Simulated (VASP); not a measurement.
# MnCl2 (R-3m) in VASP: single point with r2SCAN+U

Aim: the single point of MnCl2 with r2SCAN+U.

Program: VASP 6.6.1. These are calculated values, not measurements. Logs are shortened: lines on timing, memory, paths and dates and some standing lists are left out, and cuts for length are marked.

## 1. The cell of the first run

The structure is trigonal, space group R-3m (No. 166). The conventional cell has a = 3.686 Å, b = 3.686 Å, c = 17.470 Å, α = 90.00°, β = 90.00°, γ = 120.00°. Within 3.4 Å of Mn (site symmetry -3m) lie 6 Cl at 2.58 Å. Cl (site symmetry 3m) has 3 Mn at 2.58 Å within 3.4 Å.

## 2. Single point, r2SCAN+U, collinear spin, ferromagnetic start

POSCAR

```
MnCl2
1.0
    1.8430000000      1.0640570000      5.8233330000
   -1.8430000000      1.0640570000      5.8233330000
    0.0000000000     -2.1281130000      5.8233330000
Mn Cl
1 2
Direct
    0.0000000000      0.0000000000      0.0000000000
    0.2500000000      0.2500000000      0.2500000000
    0.7500000000      0.7500000000      0.7500000000
```

INCAR.step1

```
ALGO     = Normal         # electronic algorithm
EDIFF    = 1E-4           # SCF threshold, eV
ENCUT    = 520            # plane-wave cutoff, eV
GGA      = PE             # functional
ISMEAR   = -1             # smearing method
ISPIN    = 2              # spin polarisation
LASPH    = True           # aspherical terms in the spheres
LCHARG   = False          # write CHGCAR
LDAU     = True           # DFT+U
LDAUJ    = 0 0          
LDAUL    = 2 -1           # shell
LDAUTYPE = 2            
LDAUU    = 6 0            # U, eV
LMAXMIX  = 4              # l up to which the mixer works
LREAL    = False          # projectors in reciprocal space
LWAVE    = True           # write WAVECAR
MAGMOM   = 2.8 0 0        # initial moments
NBANDS   = 24             # bands
NELM     = 150            # most SCF steps
PREC     = Accurate       # precision mode
SIGMA    = 0.1            # smearing width, eV
```

INCAR.step2

```
ALGO     = Normal         # electronic algorithm
EDIFF    = 1E-6           # SCF threshold, eV
ENCUT    = 520            # plane-wave cutoff, eV
ISIF     = 2              # what is computed and relaxed
ISMEAR   = -1             # smearing method
ISPIN    = 2              # spin polarisation
ISTART   = 1            
LASPH    = True           # aspherical terms in the spheres
LCHARG   = False          # write CHGCAR
LDAU     = True           # DFT+U
LDAUJ    = 0 0          
LDAUL    = 2 -1           # shell
LDAUPRINT= 1            
LDAUTYPE = 2            
LDAUU    = 6 0            # U, eV
LMAXMIX  = 4              # l up to which the mixer works
LMIXTAU  = True         
LORBIT   = 11             # projections on sites
LREAL    = False          # projectors in reciprocal space
LWAVE    = False          # write WAVECAR
MAGMOM   = 2.8 0 0        # initial moments
METAGGA  = R2SCAN         # meta-GGA
NBANDS   = 24             # bands
NELM     = 150            # most SCF steps
PREC     = Accurate       # precision mode
SIGMA    = 0.1            # smearing width, eV
```

KPOINTS

```
k-points
0
Gamma
  7 7 7
```

Potentials or basis: VASP PAW PBE potentials, release 64 (Mn_pv, Cl).

The run is started by

```
$ cat potpaw_PBE.64/Mn_pv/POTCAR potpaw_PBE.64/Cl/POTCAR > POTCAR
$ cp INCAR.step1 INCAR
$ mpirun -np 1 vasp_std > vasp.out
$ cp INCAR.step2 INCAR
$ mpirun -np 1 vasp_std > vasp.out
```

OUTCAR:

```text
EDIFF = 1E-6
   ENCUT = 520
   ISIF = 2
   ISMEAR = -1
   ISPIN = 2
   ISTART = 1
   LASPH = True
   LORBIT = 11
   LREAL = False
   METAGGA = R2SCAN
   NELM = 150
   PREC = Accurate

 ion  position               nearest neighbor table
   1  0.000  0.000  0.000-   3 2.58   3 2.58   2 2.58   2 2.58   3 2.58   2 2.58
   2  0.250  0.250  0.250-   1 2.58   1 2.58   1 2.58
   3  0.750  0.750  0.750-   1 2.58   1 2.58   1 2.58

  LATTYP: Found a trigonal (rhomboedric) cell.
 ALAT       =     6.2000059297
 COS(alpha) =     0.8232755910

  Lattice vectors:

 A1 = (   1.8430000000,   1.0640570000,   5.8233330000)
 A2 = (  -1.8430000000,   1.0640570000,   5.8233330000)
 A3 = (   0.0000000000,  -2.1281130000,   5.8233330000)

Analysis of symmetry for initial positions (statically):
=====================================================================
 Subroutine PRICEL returns:
 Original cell was already a primitive cell.

 Routine SETGRP: Setting up the symmetry group for a
 trigonal (rhombohedral) supercell.

 Subroutine GETGRP returns: Found 12 space group operations
 (whereof 12 operations were pure point group operations)
 out of a pool of 12 trial point group operations.

The static configuration has the point symmetry D_3d.

Analysis of symmetry for dynamics (positions and initial velocities):
=====================================================================
 Subroutine PRICEL returns:
 Original cell was already a primitive cell.

 Routine SETGRP: Setting up the symmetry group for a
 trigonal (rhombohedral) supercell.

 Subroutine GETGRP returns: Found 12 space group operations
 (whereof 12 operations were pure point group operations)
 out of a pool of 12 trial point group operations.

The dynamic configuration has the point symmetry D_3d.

Analysis of structural, dynamic, and magnetic symmetry:
=====================================================================
 Subroutine PRICEL returns:
 Original cell was already a primitive cell.

 Routine SETGRP: Setting up the symmetry group for a
 trigonal (rhombohedral) supercell.

 Subroutine GETGRP returns: Found 12 space group operations
 (whereof 12 operations were pure point group operations)
 out of a pool of 12 trial point group operations.

The overall configuration has the point symmetry D_3d.

 Subroutine INISYM returns: Found 12 space group operations
 (whereof 12 operations are pure point group operations),
 and found     1 'primitive' translations

----------------------------------------------------------------------------------------

                                     Primitive cell

  volume of cell :      68.5193

  direct lattice vectors                    reciprocal lattice vectors
     1.843000000  1.064057000  5.823333000     0.271296799  0.156633262  0.057240979
    -1.843000000  1.064057000  5.823333000    -0.271296799  0.156633262  0.057240979
     0.000000000 -2.128113000  5.823333000     0.000000000 -0.313266524  0.057241006

  length of vectors
     6.200005930  6.200005930  6.200005820     0.318453233  0.318453233  0.318453211

  position of ions in fractional coordinates (direct lattice)
     0.000000000  0.000000000  0.000000000
     0.250000000  0.250000000  0.250000000
     0.750000000  0.750000000  0.750000000

  ion indices of the primitive-cell ions
   primitive index   ion index
                 1           1
                 2           2
                 3           3

----------------------------------------------------------------------------------------

 KPOINTS: k-points

Automatic generation of k-mesh.
 Grid dimensions read from file:
 generate k-points for:    7    7    7

 Generating k-lattice:

  Cartesian coordinates                     Fractional coordinates (reciprocal lattice)
[... 55 lines left out ...]
   LNONCOLLINEAR =      F non collinear calculations
   LSORBIT =      F    spin-orbit coupling
   LASPH  =      T    aspherical Exc in radial PAW
   ENCUT  =  520.0 eV  38.22 Ry    6.18 a.u.  11.53 11.53 11.53*2*pi/ulx,y,z
   NELM   =    150;   NELMIN=  2; NELMDL=  0     # of ELM steps
   EDIFF  = 0.1E-05   stopping-criterion for ELM
   LREAL  =      F    real-space projection
   EDIFFG = 0.1E-04   stopping-criterion for IOM
   NSW    =      0    number of steps for IOM
   IBRION =     -1    ionic relax: 0-MD 1-quasi-New 2-CG
   NFREE  =      0    steps in history (QN), initial steepest desc. (CG)
   ISIF   =      2    stress and relaxation
   ISYM   =      2    0-nonsym 1-usesym 2-fastsym
   POTIM  = 0.5000    time-step for ionic-motion
   TEBEG  =    0.0;   TEEND  =   0.0 temperature during run
   PSTRESS=    0.0 pullay stress
   NELECT =      27.0000    total number of electrons
   NUPDOWN=      -1.0000    fix difference up-down
   EMIN   =  10.00;   EMAX   =-10.00  energy-range for DOS
   EFERMI =   0.00;   METHOD = LEGACY
   ISMEAR =    -1;   SIGMA  =   0.10  broadening in eV -4-tet -1-fermi 0-gaus
   EFERMI_NEDOS =   21; number of points for ismear=-14 and -15
   IALGO  =     38    algorithm
   IMIX   =      4    mixing-type and parameters
     AMIX     =   0.40;   BMIX     =  1.00
     AMIX_MAG =   1.60;   BMIX_MAG =  1.00
  volume/ion in A,a.u.               =      22.84       154.13
  Fermi-wavevector in a.u.,A,eV,Ry     =   1.200213  2.268074 19.599355  1.440512
  Thomas-Fermi vector in A             =   2.336055
   LORBIT       =     11    0 simple, 1 ext, 2 COOP (PROOUT), +10 PAW based schemes
 LDA+U is selected, type is set to LDAUTYPE =  2
   angular momentum for each species LDAUL =     2   -1
   U (eV)           for each species LDAUU =   6.0  0.0
   J (eV)           for each species LDAUJ =   0.0  0.0
   METAGGA = R2SCAN    functional components
   LHFCALC =     F    Hartree Fock is set to
   AEXX    =    0.0000 exact exchange contribution
   IVDW    =     0    specifies the selected vdW correction
   LEPSILON=     F    determine dielectric tensor
   LRPA    =     F    only Hartree local field effects (RPA)
 spin polarized calculation
  energy-cutoff  :      520.00
  volume of cell :       68.52
 maximum number of plane-waves:      1862
 NGX is ok and might be reduce to    48
   NGX = 23   NGY = 23   NGZ = 23

atom =   1  type =  1  l = 2

 onsite density matrix

spin component  1

  0.9563  0.0000 -0.0000  0.0118 -0.0000
  0.0000  0.9641  0.0000  0.0000  0.0118
 -0.0000  0.0000  0.9487  0.0000  0.0000
  0.0118  0.0000  0.0000  0.9641 -0.0000
 -0.0000  0.0118  0.0000 -0.0000  0.9563

spin component  2

  0.0217 -0.0000  0.0000  0.0186  0.0000
 -0.0000  0.0320  0.0000 -0.0000  0.0186
  0.0000  0.0000  0.0073 -0.0000  0.0000
  0.0186 -0.0000 -0.0000  0.0320 -0.0000
  0.0000  0.0186  0.0000 -0.0000  0.0217

 occupancies and eigenvectors

  o =  0.0073  v =  0.0000  0.0000  0.0000  0.0000  0.0000  0.0000 -0.0000 -1.0000 -0.0000  0.0000      0.0000  0.0000  0.0000  0.0000  0.0000  0.0000  0.0000  0.0000  0.0000  0.0000
  o =  0.0076  v =  0.0000  0.0000  0.0000  0.0000  0.0000  0.7963  0.0000  0.0000 -0.6049 -0.0000      0.0000  0.0000  0.0000  0.0000  0.0000  0.0000  0.0000  0.0000  0.0000  0.0000
  o =  0.0076  v =  0.0000  0.0000  0.0000  0.0000  0.0000  0.0000 -0.6049  0.0000 -0.0000  0.7963      0.0000  0.0000  0.0000  0.0000  0.0000  0.0000  0.0000  0.0000  0.0000  0.0000
  o =  0.0461  v =  0.0000  0.0000  0.0000  0.0000  0.0000 -0.6049 -0.0000 -0.0000 -0.7963 -0.0000      0.0000  0.0000  0.0000  0.0000  0.0000  0.0000  0.0000  0.0000  0.0000  0.0000
  o =  0.0461  v =  0.0000  0.0000  0.0000  0.0000  0.0000  0.0000 -0.7963 -0.0000  0.0000 -0.6049      0.0000  0.0000  0.0000  0.0000  0.0000  0.0000  0.0000  0.0000  0.0000  0.0000
  o =  0.9478  v = -0.8108  0.0000 -0.0000  0.5853 -0.0000  0.0000  0.0000  0.0000  0.0000  0.0000      0.0000  0.0000  0.0000  0.0000  0.0000  0.0000  0.0000  0.0000  0.0000  0.0000
  o =  0.9478  v =  0.0000 -0.5853 -0.0001  0.0000  0.8108  0.0000  0.0000  0.0000  0.0000  0.0000      0.0000  0.0000  0.0000  0.0000  0.0000  0.0000  0.0000  0.0000  0.0000  0.0000
  o =  0.9487  v =  0.0000 -0.0001  1.0000 -0.0000  0.0001  0.0000  0.0000  0.0000  0.0000  0.0000      0.0000  0.0000  0.0000  0.0000  0.0000  0.0000  0.0000  0.0000  0.0000  0.0000
  o =  0.9726  v = -0.5853  0.0000  0.0000 -0.8108  0.0000  0.0000  0.0000  0.0000  0.0000  0.0000      0.0000  0.0000  0.0000  0.0000  0.0000  0.0000  0.0000  0.0000  0.0000  0.0000
  o =  0.9726  v =  0.0000  0.8108  0.0000  0.0000  0.5853  0.0000  0.0000  0.0000  0.0000  0.0000      0.0000  0.0000  0.0000  0.0000  0.0000  0.0000  0.0000  0.0000  0.0000  0.0000

 number of electron      26.9999995 magnetization       4.9999997

 Free energy of the ion-electron system (eV)
  ---------------------------------------------------
  ext. energy  EPLUGINS =         0.00000000
  ---------------------------------------------------
  free energy    TOTEN  =       -30.54156001 eV

  energy without entropy =      -30.54156001  energy(sigma->0) =      -30.54156001

 E-fermi :   3.2379     XC(G=0):  -9.4862

 val. band max:        0.9910742911   @ k =   0.4286   0.4286   0.4286
 cond. band min:       5.9320112819   @ k =   0.0000   0.0000   0.0000
 fundamental gap:      4.9409369908
 Fermi energy:         3.2379102320

 spin component 1

 k-point     1 :       0.0000    0.0000    0.0000
  band No.  band energies     occupation
      1     -50.0136      1.00000
      2     -50.0136      1.00000
      3     -50.0079      1.00000
      4     -13.8032      1.00000
      5     -13.0195      1.00000
      6      -3.8982      1.00000
[... 1289 lines left out ...]
     23      14.5052      0.00000
     24      15.0121      0.00000

 [... further k-points ...]

------------------------ aborting loop because EDIFF is reached ----------------------------------------

  FORCE on cell =-STRESS in cart. coord.  units (eV):
  Direction    XX          YY          ZZ          XY          YZ          ZX
  --------------------------------------------------------------------------------------
  -------------------------------------------------------------------------------------
  Total        0.3250427      0.3250428     -0.2928353     -0.0000000     -0.0000000      0.0000000
  in kB        7.6004283      7.6004300     -6.8473263     -0.0000000     -0.0000004      0.0000000
  external PRESSURE =       2.7845107 kB  Pullay stress =       0.0000000 kB

 VOLUME and BASIS-vectors are now :
 -----------------------------------------------------------------------------
  energy-cutoff  :      520.00
  volume of cell :       68.52
      direct lattice vectors                 reciprocal lattice vectors
     1.843000000  1.064057000  5.823333000     0.271296799  0.156633262  0.057240979
    -1.843000000  1.064057000  5.823333000    -0.271296799  0.156633262  0.057240979
     0.000000000 -2.128113000  5.823333000     0.000000000 -0.313266524  0.057241006

 POSITION                                       TOTAL-FORCE (eV/Angst)
 -----------------------------------------------------------------------------------
      0.00000      0.00000      0.00000        -0.000000      0.000000      0.000000
      0.00000      0.00000      4.36750         0.000000      0.000000      0.338528
      0.00000      0.00000     13.10250         0.000000     -0.000000     -0.338528
 -----------------------------------------------------------------------------------
    total drift:                               -0.000000      0.000000      0.000000

  FREE ENERGIE OF THE ION-ELECTRON SYSTEM (eV)
  ---------------------------------------------------
  free  energy   TOTEN  =       -30.5415600144 eV

  energy  without entropy=      -30.5415600143  energy(sigma->0) =      -30.54156001

 total charge

# of ion       s       p       d       tot
------------------------------------------
    1        0.188   6.136   4.889  11.212
    2        1.606   3.583   0.000   5.189
    3        1.606   3.583   0.000   5.189
--------------------------------------------------
tot          3.400  13.302   4.889  21.590

 magnetization (x)

# of ion       s       p       d       tot
------------------------------------------
    1        0.031   0.024   4.665   4.719
    2        0.006   0.024   0.000   0.030
    3        0.006   0.024   0.000   0.030
--------------------------------------------------
tot          0.042   0.072   4.665   4.779
```

Wall time 31 min (1 thread of Intel Xeon 8259CL, shared host); peak memory 0.51 GiB.

Results:

```yaml
Free_energy: -30.5416 eV
Pressure: 0.3 GPa
Largest_force: 0.339 eV/Å
Band_gap_on_the_k_mesh: 4.94 eV (least direct gap 5.06 eV)
Net_moment: 5.00 μB per cell
Site_moments: Mn +4.72; Cl +0.03 μB
Valence_electrons_inside_the_program's_atomic_spheres: Mn 11.21; Cl 5.19
```

Forces on the atoms (eV/Å):
```
Mn   0.000  0.000  0.000
Cl   0.000  0.000  0.339
Cl   0.000  0.000 -0.339
```

Levels at points of the mesh, in eV from the valence-band top:
Spin up:
| k point | band 14 | band 15 | band 16 | band 17 | band 18 | band 19 |
| --- | --- | --- | --- | --- | --- | --- |
| (0.00, 0.00, 0.00) | -0.51 | -0.11 | -0.11 | 4.94 | 6.96 | 10.24 |
Spin down:
```csv
k point,band 9,band 10,band 11,band 12,band 13,band 14
"(0.00, 0.00, 0.00)",-0.68,-0.68,-0.43,5.97,6.63,6.63
```

Eigenvalues of the final occupation matrices:
```tsv
site	spin	trace	eigenvalues
site 1 d	1	4.79	0.95 0.95 0.95 0.97 0.97
site 1 d	2	0.11	0.01 0.01 0.01 0.05 0.05
```

Caveat: the PAW data sets were made with another functional, which shifts forces and pressure a little; a cell with one magnetic atom can't hold antiferromagnetic order, which such compounds often take. The state reached can hang on the start; a lower one may exist.
